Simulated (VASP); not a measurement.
# A single sheet of MgAl2S4: relaxation and electronic structure, part 2 of 2

Aim: model a single sheet of MgAl2S4 by a slab and find how far its highest filled level lies below the vacuum.

VASP 6.6.1; PBEsol; plane waves and PAW (S, Al, Mg).

So far. Step 2 (Relaxing the slab): The run ended after 6 ionic steps, 0.005 eV below its first step, once the forces on the free atoms met EDIFFG = -0.03.

### Step 3. Potential and states of the slab

A static run writes the electrostatic potential without exchange and correlation (LVHAR), which is flat in the vacuum and gives the level to count from. The dipole correction cancels the field that unlike faces would set up across the vacuum.

Input file INCAR:

```
SYSTEM = MgAl2S4
PREC = Normal
ENCUT = 300
EDIFF = 1E-06
NELM = 120
ISMEAR = 0
SIGMA = 0.05
LREAL = .FALSE.
ALGO = Fast
GGA = PS
NBANDS = 34
LORBIT = 11
LWAVE = .FALSE.
LCHARG = .TRUE.
IDIPOL = 3
LDIPOL = .TRUE.
DIPOL = 0.5 0.5 0.5
LVHAR = .TRUE.
LVACPOTAV = .TRUE.
LELF = .TRUE.
NEDOS = 1500
```

Input file POSCAR:

```
MgAl2S4
1.0
    3.7152318600      0.0000000000      0.0000000000
   -1.8576159300      3.2174851720      0.0000000000
    0.0000000000      0.0000000000     24.0383722454
S Al Mg
4 2 1
Direct
    0.6666666670      0.3333333330      0.6868666734
    0.3333333330      0.6666666670      0.5567691907
    0.0000000000      0.0000000000      0.4432308093
    0.6666666670      0.3333333330      0.3131333266
    0.3333333330      0.6666666670      0.6469076187
    0.0000000000      0.0000000000      0.3530923813
    0.6666666670      0.3333333330      0.5000000000
```

Input file KPOINTS:

```
Automatic mesh
0
Gamma
9 9 1
0 0 0
```

Input file KPOINTS_OPT:

```
Line mode
14
Line-mode
Reciprocal
  0.00000000   0.00000000   0.00000000 GAMMA
  0.50000000   0.00000000   0.00000000 M

  0.50000000   0.00000000   0.00000000 M
  0.33333333   0.33333333   0.00000000 K

  0.33333333   0.33333333   0.00000000 K
  0.00000000   0.00000000   0.00000000 GAMMA
```

The projector-augmented-wave data sets are S, Al and Mg (PBE family, release 64).

Command:

```
mpirun -np 4 vasp_std
```

The log of the run:

```text
[banner, memory and clock lines left out]
running    4 mpi-ranks, on    1 nodes
 distrk:  each k-point on    4 cores,    1 groups
 distr:  one band on    1 cores,    4 groups

 POSCAR found type information on POSCAR S AlMg
 POSCAR found :  3 types and       7 ions
 [... a notice as in an earlier step ...]

 LDA part: xc-table for (Slater+PW92), standard interpolation
|                                                                             |
|           W    W    AA    RRRRR   N    N  II  N    N   GGGG   !!!           |
|           W    W   A  A   R    R  NN   N  II  NN   N  G    G  !!!           |
|           W    W  A    A  R    R  N N  N  II  N N  N  G       !!!           |
|           W WW W  AAAAAA  RRRRR   N  N N  II  N  N N  G  GGG   !            |
|           WW  WW  A    A  R   R   N   NN  II  N   NN  G    G                |
|           W    W  A    A  R    R  N    N  II  N    N   GGGG   !!!           |
|                                                                             |
|     The number of bands has been changed from the values supplied in        |
|     The orbitals not found in the WAVECAR file will be initialized with     |
|     random numbers, which is usually adequate. For correlated               |
|     calculations, however, you should redo the groundstate calculation.     |
|     I found NBANDS = 34. Now, NBANDS = 36.                                  |
|                                                                             |

 POSCAR, INCAR and KPOINTS ok, starting setup
 FFT: planning ... GRIDC
 FFT: planning ... GRID_SOFT
 FFT: planning ... GRID
 WAVECAR not read
 entering main loop
       N       E                     dE             d eps       ncg     rms          rms(c)
DAV:   1     0.130104064676E+03    0.13010E+03   -0.79647E+03   864   0.443E+02
DAV:   2    -0.201930664267E+02   -0.15030E+03   -0.14052E+03  1212   0.119E+02
DAV:   3    -0.365923363919E+02   -0.16399E+02   -0.16193E+02  1064   0.403E+01
DAV:   4    -0.370314881370E+02   -0.43915E+00   -0.43868E+00  1172   0.781E+00
DAV:   5    -0.370443475339E+02   -0.12859E-01   -0.12858E-01  1140   0.132E+00    0.105E+01
RMM:   6    -0.357838034381E+02    0.12605E+01   -0.13479E+00   996   0.303E+00    0.726E+00
RMM:   7    -0.356303321929E+02    0.15347E+00   -0.12209E+00  1106   0.300E+00    0.244E+00
RMM:   8    -0.355803725967E+02    0.49960E-01   -0.21071E-01  1043   0.142E+00    0.411E-01
RMM:   9    -0.355789519200E+02    0.14207E-02   -0.96547E-03  1220   0.444E-01    0.276E-01
RMM:  10    -0.355792044124E+02   -0.25249E-03   -0.24427E-03  1189   0.187E-01    0.175E-01
RMM:  11    -0.355790818769E+02    0.12254E-03   -0.83974E-04  1121   0.109E-01    0.346E-02
RMM:  12    -0.355791194682E+02   -0.37591E-04   -0.17531E-04  1229   0.517E-02    0.445E-02
RMM:  13    -0.355791542156E+02   -0.34747E-04   -0.51726E-05  1218   0.264E-02    0.176E-02
RMM:  14    -0.355792174815E+02   -0.63266E-04   -0.14591E-05  1172   0.125E-02    0.102E-02
RMM:  15    -0.355792757663E+02   -0.58285E-04   -0.91316E-06  1135   0.838E-03    0.111E-02
RMM:  16    -0.355793364797E+02   -0.60713E-04   -0.60291E-06  1145   0.637E-03    0.463E-03
RMM:  17    -0.355793472267E+02   -0.10747E-04   -0.13547E-06  1045   0.338E-03    0.534E-03
RMM:  18    -0.355793487432E+02   -0.15165E-05   -0.42092E-07  1025   0.187E-03    0.124E-03
RMM:  19    -0.355793535985E+02   -0.48553E-05   -0.26883E-07  1001   0.142E-03    0.235E-03
RMM:  20    -0.355793561430E+02   -0.25445E-05   -0.41882E-08   857   0.747E-04    0.704E-04
RMM:  21    -0.355793583361E+02   -0.21931E-05   -0.17249E-08   809   0.657E-04    0.100E-03
RMM:  22    -0.355793595692E+02   -0.12331E-05   -0.39980E-09   751   0.591E-04    0.634E-04
RMM:  23    -0.355793597234E+02   -0.15426E-06   -0.39507E-09   688   0.573E-04
|                                                                             |
|           W    W    AA    RRRRR   N    N  II  N    N   GGGG   !!!           |
|           W    W   A  A   R    R  NN   N  II  NN   N  G    G  !!!           |
|           W    W  A    A  R    R  N N  N  II  N N  N  G       !!!           |
|           W WW W  AAAAAA  RRRRR   N  N N  II  N  N N  G  GGG   !            |
|           WW  WW  A    A  R   R   N   NN  II  N   NN  G    G                |
|           W    W  A    A  R    R  N    N  II  N    N   GGGG   !!!           |
|                                                                             |
|     Did not find any points to average over, which means that no vacuum     |
|     field-free region was found. Please increase the size of  your cell     |
|     in the dimension of the dipole correction to obtain accurate            |
|     workfunction values.                                                    |
|                                                                             |

   1 F= -.35579360E+02 E0= -.35579360E+02  d E =-.103171E-10
 Start KPOINTS_OPT (optional k-point list driver)
k-point batch [1-12\42]
       N       E                     dE             ncg
DAV:   1    -0.308337953103E+03   -0.36160E+04      864
DAV:   2    -0.203976032086E+04   -0.17314E+04     1176
DAV:   3    -0.224844609902E+04   -0.20869E+03     1072
DAV:   4    -0.225349422738E+04   -0.50481E+01     1176
DAV:   5    -0.225361740858E+04   -0.12318E+00     1120
DAV:   6    -0.225362324344E+04   -0.58349E-02     1216
DAV:   7    -0.225362352084E+04   -0.27740E-03     1140
DAV:   8    -0.225362353128E+04   -0.10440E-04     1120
DAV:   9    -0.225362353164E+04   -0.36032E-06      772
[...]
k-point batch [37-42\42]
       N       E                     dE             ncg
DAV:   1     0.364546726188E+04   -0.49163E+03      432
DAV:   2     0.273061854073E+04   -0.91485E+03      560
DAV:   3     0.261259085165E+04   -0.11803E+03      544
DAV:   4     0.260980374915E+04   -0.27871E+01      544
DAV:   5     0.260973395976E+04   -0.69789E-01      596
DAV:   6     0.260973091839E+04   -0.30414E-02      592
DAV:   7     0.260973085286E+04   -0.65522E-04      592
DAV:   8     0.260973084945E+04   -0.34184E-05      544
DAV:   9     0.260973084930E+04   -0.14210E-06      384
```

Elapsed: 49 s, on 4 MPI ranks of Intel Xeon Platinum 8488C (Sapphire Rapids), shared host; peak memory 0.6 GiB.

OUTCAR, selected parts (step 3):

```text
 Found     12 irreducible k-points:

   k-points           NKPTS =     12   k-points in BZ     NKDIM =     12   number of bands    NBANDS=     36

   NELECT =      32.0000    total number of electrons

 dipolmoment           0.000000      0.000000     -0.000003 electrons x Angstroem

 E-fermi :  -0.5617

 k-point     1 :       0.0000    0.0000    0.0000
  band No.  band energies     occupation
    ...
     12      -2.3062      2.00000
     13      -1.2046      2.00000
     14      -1.2046      2.00000
     15      -0.7740      2.00000
     16      -0.7740      2.00000
     17       1.2649      0.00000
     18       1.5003      0.00000
     19       3.6903      0.00000
     20       4.0133      0.00000
     21       4.0813      0.00000
    ...

 k-point     2 :       0.1111    0.0000    0.0000
  band No.  band energies     occupation
    ...
     12      -2.2990      2.00000
     13      -1.6845      2.00000
     14      -1.3380      2.00000
     15      -1.1897      2.00000
     16      -0.8125      2.00000
     17       1.8658      0.00000
     18       2.0647      0.00000
     19       3.6269      0.00000
     20       3.7218      0.00000
     21       4.1428      0.00000
    ...

  Total       -1.7186789     -1.7186789     -0.6726338     -0.0000000      0.0000000      0.0000000
  in kB       -9.5829187     -9.5829187     -3.7504356     -0.0000000      0.0000000      0.0000000
  external PRESSURE =      -7.6387576 kB  Pullay stress =       0.0000000 kB

 POSITION                                       TOTAL-FORCE (eV/Angst)
 -----------------------------------------------------------------------------------
      1.85762      1.07250     16.51116        -0.000000      0.000000     -0.028023
     -0.00000      2.14499     13.38383        -0.000000      0.000000     -0.019590
      0.00000      0.00000     10.65455         0.000000      0.000000      0.019590
      1.85762      1.07250      7.52722         0.000000      0.000000      0.028023
     -0.00000      2.14499     15.55061         0.000000     -0.000000     -0.017833
      0.00000      0.00000      8.48777        -0.000000      0.000000      0.017833
      1.85762      1.07250     12.01919         0.000000      0.000000      0.000000
 -----------------------------------------------------------------------------------
    total drift:                                0.000029     -0.000015      0.000018

  FREE ENERGIE OF THE ION-ELECTRON SYSTEM (eV)
  ---------------------------------------------------
  free  energy   TOTEN  =       -35.5793597234 eV

  energy  without entropy=      -35.5793597234  energy(sigma->0) =      -35.57935972

 vacuum level on the upper side and lower side of the slab         4.629         4.629

 total charge
# of ion       s       p       d       tot
------------------------------------------
    1        1.320   2.426   0.000   3.747
    2        1.312   2.496   0.000   3.807
    3        1.312   2.496   0.000   3.807
    4        1.320   2.426   0.000   3.747
    5        0.375   0.359   0.000   0.735
    6        0.375   0.359   0.000   0.735
    7        0.145   0.144   0.045   0.334
--------------------------------------------------
tot          6.160  10.707   0.045  16.911

[... 7 parts as in an earlier step ...]

[... 6 further parts left out ...]
```

Numbers from this step:

```yaml
electronic_cycles: 23
fermi_energy: -0.5617 eV
least_gap_on_mesh_and_path: 2.039 eV
least_direct_gap_on_mesh_and_path: 2.039 eV
dipole_moment: 0, 0, -3.00e-6 e·Å
vacuum_levels: 4.629, 4.629 eV
ionisation_potentials_of_the_upper_and_lower_face: 5.403, 5.403 eV
electron_affinities_of_the_upper_and_lower_face: 3.364, 3.364 eV
```

Electronic bands along the path, in eV, zero at the valence-band top; v1 is the highest filled band, c1 the lowest empty one:

```tsv
point	v4	v3	v2	v1	c1	c2	c3	c4
Γ	-0.43	-0.43	0.00	0.00	2.04	2.27	4.46	4.79
0.46 of the way	-1.59	-1.17	-0.87	-0.18	2.91	2.99	4.25	4.66
M	-2.07	-1.69	-1.30	-0.47	2.06	2.12	3.27	3.77
0.46 of the way	-2.00	-1.96	-1.55	-0.95	2.93	3.18	3.75	4.08
K	-2.21	-1.81	-1.81	-1.48	3.60	3.60	4.67	4.67
0.46 of the way	-1.78	-1.74	-1.04	-0.67	3.80	3.81	4.23	4.30
Γ	-0.43	-0.43	0.00	0.00	2.04	2.27	4.46	4.79
```

Of the projections kept (S, Al, Mg), the largest for each band there; the rest of the weight can lie on other orbitals:

```tsv
point	v4	v3	v2	v1	c1	c2	c3	c4
Γ	S 0.97	S 0.97	S 0.96	S 0.96	S 0.55	S 0.55	S 0.60	S 0.68
M	S 0.94	S 0.92	S 0.94	S 0.98	Al 0.58	Al 0.65	S 0.46	S 0.56
K	S 0.92	S 0.91	S 0.91	S 0.95	S 0.55	S 0.55	S 0.58	S 0.58
Γ	S 0.97	S 0.97	S 0.96	S 0.96	S 0.55	S 0.55	S 0.60	S 0.68
```

The density of states has structure finer than the step of the table below, so its rows give means over 1 eV, whole bins alone (the curve runs from -12.0 to 10.0 eV). Peaks (eV: height): total -11.3: 13.9, -3.7: 12.9, -3.3: 12.4, 5.4: 12.8; S s -12.0: 1.93, -11.5: 4.50, -11.3: 8.98; S p -3.7: 4.89, -3.3: 4.72, -2.7: 3.97, -2.1: 5.03; Al s -6.3: 0.780, -6.1: 1.36, 3.4: 0.758, 4.2: 0.698; Al p 5.4: 0.76, 5.9: 0.666, 6.1: 1.08, 6.5: 0.734.

Density of states against energy, zero at the valence-band top; means over each step; values in states/eV/cell:

```tsv
energy (eV)	total	S s	S p	Al s	Al p	Mg s	Mg p
-11	1.96	1.26	0.00740	0.0259	0.0200	0.00111	0.00460
-10	0	0	0	0	0	0	0
-9	0	0	0	0	0	0	0
-8	0	0	0	0	0	0	0
-7	0	0	0	0	0	0	0
-6	2.74	0.0746	0.751	0.382	0.0393	0.00638	0.00320
-5	1.44	0.0654	0.432	0.125	0.0377	0.0104	0.00211
-4	5.06	0.0678	1.83	0.0630	0.221	0.0583	0.0229
-3	5.07	0.0725	2.13	0.0267	0.211	0.0274	0.0132
-2	5.11	0.0326	2.36	0.0252	0.104	0.0231	0.0475
-1	3.45	0.0140	1.69	0.00438	0.0214	0.00398	0.0357
0	1.16	0.00248	0.623	3.9e-5	0.00541	7.5e-4	0.00672
1	0	0	0	0	0	0	0
2	0.543	0.0302	0.0177	0.0414	0.0372	0.00373	9.5e-4
3	2.87	0.158	0.259	0.228	0.169	0.0211	0.00835
4	3.78	0.114	0.571	0.351	0.143	0.0239	0.0172
5	4.80	0.134	0.378	0.111	0.357	0.101	0.0226
6	6.06	0.102	0.432	0.0354	0.395	0.0836	0.0554
7	6.51	0.0690	0.559	0.0338	0.288	0.0668	0.0557
8	6.01	0.0600	0.407	0.0392	0.137	0.0406	0.0987
9	5.99	0.0700	0.498	0.0202	0.164	0.0538	0.121
```

Zero at the Fermi level. Planar average of the electrostatic potential against height:

```tsv
height (Å)	planar average of the electrostatic potential (eV)
0.0	5.19
0.5	5.19
1.0	5.19
1.5	5.19
2.0	5.19
2.5	5.19
3.0	5.19
3.5	5.19
4.0	5.19
4.5	5.19
5.0	5.18
5.5	5.12
6.0	4.84
6.5	3.48
7.0	-3.08
7.5	-11.6
8.0	-11.5
8.5	-10.5
9.0	-3.46
9.5	2.16
10.0	0.658
10.5	-7.41
11.0	-6.35
11.5	-2.04
12.0	-2.81
12.5	-2.07
13.0	-5.89
13.5	-7.74
14.0	0.0638
14.5	2.33
15.0	-2.80
15.5	-10.3
16.0	-11.4
16.5	-11.8
17.0	-3.92
17.5	3.28
18.0	4.79
18.5	5.11
19.0	5.18
19.5	5.19
20.0	5.19
20.5	5.19
21.0	5.19
21.5	5.19
22.0	5.19
22.5	5.19
23.0	5.19
23.5	5.19
```

Density of states in the PAW spheres, an atom over height of the layer and energy from the Fermi level.

Ten even steps from '0' (0.00 states/eV) to '9' (1.00 states/eV), each cell a mean:
```
0000000
0000000
0040400
0080800
0060600
2080802
4090904
5060605
6010106
7010107
9130319
8151518
3141413
3110113
0000000
1110111
2110112
5300035
1000001
0000000
0000000
0000000
```
Columns: height of the layer (Å) from 7.5 to 16.5 (not evenly spaced); rows upwards: energy from the Fermi level (eV) from -7.9 to 0.5.

Valence density in the ca plane at fractional y = 0.333, with atoms of S and Mg within 0.2 Å of it. It is the smooth field of the valence electrons, not physical close to the nuclei.

Values in units of 1e-1 e/Å³, 6 rows by 16 columns, each cell a mean:
```
0.0 0.0 0.1 2.7 7.4 2.8 0.7 1.4 0.9 1.1 1.2 0.7 4.0 7.1 1.5 0.1
0.0 0.0 0.3 6.1 7.4 4.6 0.4 0.6 0.4 0.5 0.5 0.6 6.6 7.6 3.8 0.1
0.0 0.0 0.2 5.2 8.9 4.1 0.5 0.7 0.5 0.6 0.7 0.6 6.2 8.9 3.2 0.1
0.0 0.0 0.1 1.7 5.1 2.2 0.9 1.8 1.2 1.4 1.7 0.9 3.0 4.8 1.0 0.1
0.0 0.0 0.0 0.4 1.4 1.2 1.5 3.3 1.7 2.2 3.1 1.2 1.3 1.1 0.2 0.0
0.0 0.0 0.0 0.5 1.8 1.4 1.4 3.0 1.6 2.0 2.7 1.1 1.6 1.6 0.3 0.0
```
Columns run along c (16.0 Å, from fractional 0.14 to 0.80 of the cell), rows up along a (3.7 Å). Atoms in or near the plane, at fractional coordinates: S at (0.69, 0.67), S at (0.31, 0.67), Mg at (0.50, 0.67).

ELF in the ca plane at fractional y = 0.333, with atoms of S and Mg within 0.2 Å of it. It is the smooth field of the valence electrons, not physical close to the nuclei.

Ten even steps from '0' (0.00) to '9' (0.93), each cell a mean:
```
00000013678889862123565312465421147898887433
00000145899888873001233100232100158888998742
00000257999746873000010000000000158855999852
00000156999746873000010000011000158855999863
00000156899888873001122100222100158888999741
00000023578888862123565312465431147888886433
00000001235667642246787412677653235776543100
00000000001123322467887412688765322332100000
00000000001123322467887412688765322332100000
00000010134567642246787412688753225666532110
```
Columns run along c (16.0 Å, from fractional 0.14 to 0.80 of the cell), rows up along a (3.7 Å). Atoms in or near the plane, at fractional coordinates: S at (0.69, 0.67), S at (0.31, 0.67), Mg at (0.50, 0.67).

Electrostatic potential energy in the ca plane at fractional y = 0.333, with atoms of S and Mg within 0.2 Å of it. With pseudopotentials it is smooth inside the atoms' cores, unlike the true potential.

Values in eV, 6 rows by 16 columns, each cell a mean:
```
  5   5   5  -1 -18  -1   3   2  -7  -5   3   3  -4 -17   2   5
  5   5   4 -15 -63  -8   4   1 -19 -15   3   4 -21 -62  -3   5
  5   5   4 -11 -55  -5   4   1 -17 -12   3   4 -16 -53  -1   5
  5   5   5   2  -7  -1   3   2  -3  -2   3   2  -3  -6   3   5
  5   5   4   3  -1  -4   1   0   2   2   1   0  -5   1   4   5
  5   5   4   3  -1  -3   2   1   1   1   1   1  -4   0   4   5
```
Columns run along c (16.0 Å, from fractional 0.14 to 0.80 of the cell; values clipped at the 3rd and 97th percentile), rows up along a (3.7 Å). Atoms in or near the plane, at fractional coordinates: S at (0.69, 0.67), S at (0.31, 0.67), Mg at (0.50, 0.67).

The density of states holds every band computed, so its fall toward the upper end of the range is no gap.

The map of layer states is cut here 0.5 eV above the Fermi level, so it leaves out the states above that.

The vacuum level lies 5.40 eV above the highest filled level at the upper face; both faces agree, as the slab has next to no dipole.

The program found no field-free point at its default tolerance, but its printed level agrees with the flat part of the planar average.

### Step 4. Putting the energies together

This step: slab, PBEsol; plane waves and PAW (VASP 6.6.1).

No new run; the numbers come from the runs before.

This step gave:

```
ionisation potential at the upper face : 5.403 eV
```

### Step 5. What came out

| Property | Result |
| --- | --- |
| ionisation potential of the slab | 5.40 eV |

The ionisation potential is 5.40 eV at both faces. The atom that ends on top (S) moved inwards by 0.03 Å, counted from the mean of all atoms. Semilocal band edges put the ionisation potential too low and the gap too small. The cell in the plane was kept as given and was not relaxed here. The slab has a gap, so the level below the vacuum is counted from the highest filled level.

[Lines on the potential files, build, host, timing and source positions are cut from VASP's logs without a mark.]

[Logs are printed without paths, hosts, clocks, repeated set-up lines and the standing remarks that a program may print on its own settings, such as how far it seeks lower states.]

[Hosts, paths, dates, database ids (printed as entryN), source tags and the programs' standing remarks are cut or masked in the printed files.]

[In band tables of VASP the shares of atoms and orbitals are scaled to a sum of 1 inside the atoms' spheres.]

[Runs that stopped without an error message from VASP are left out.]
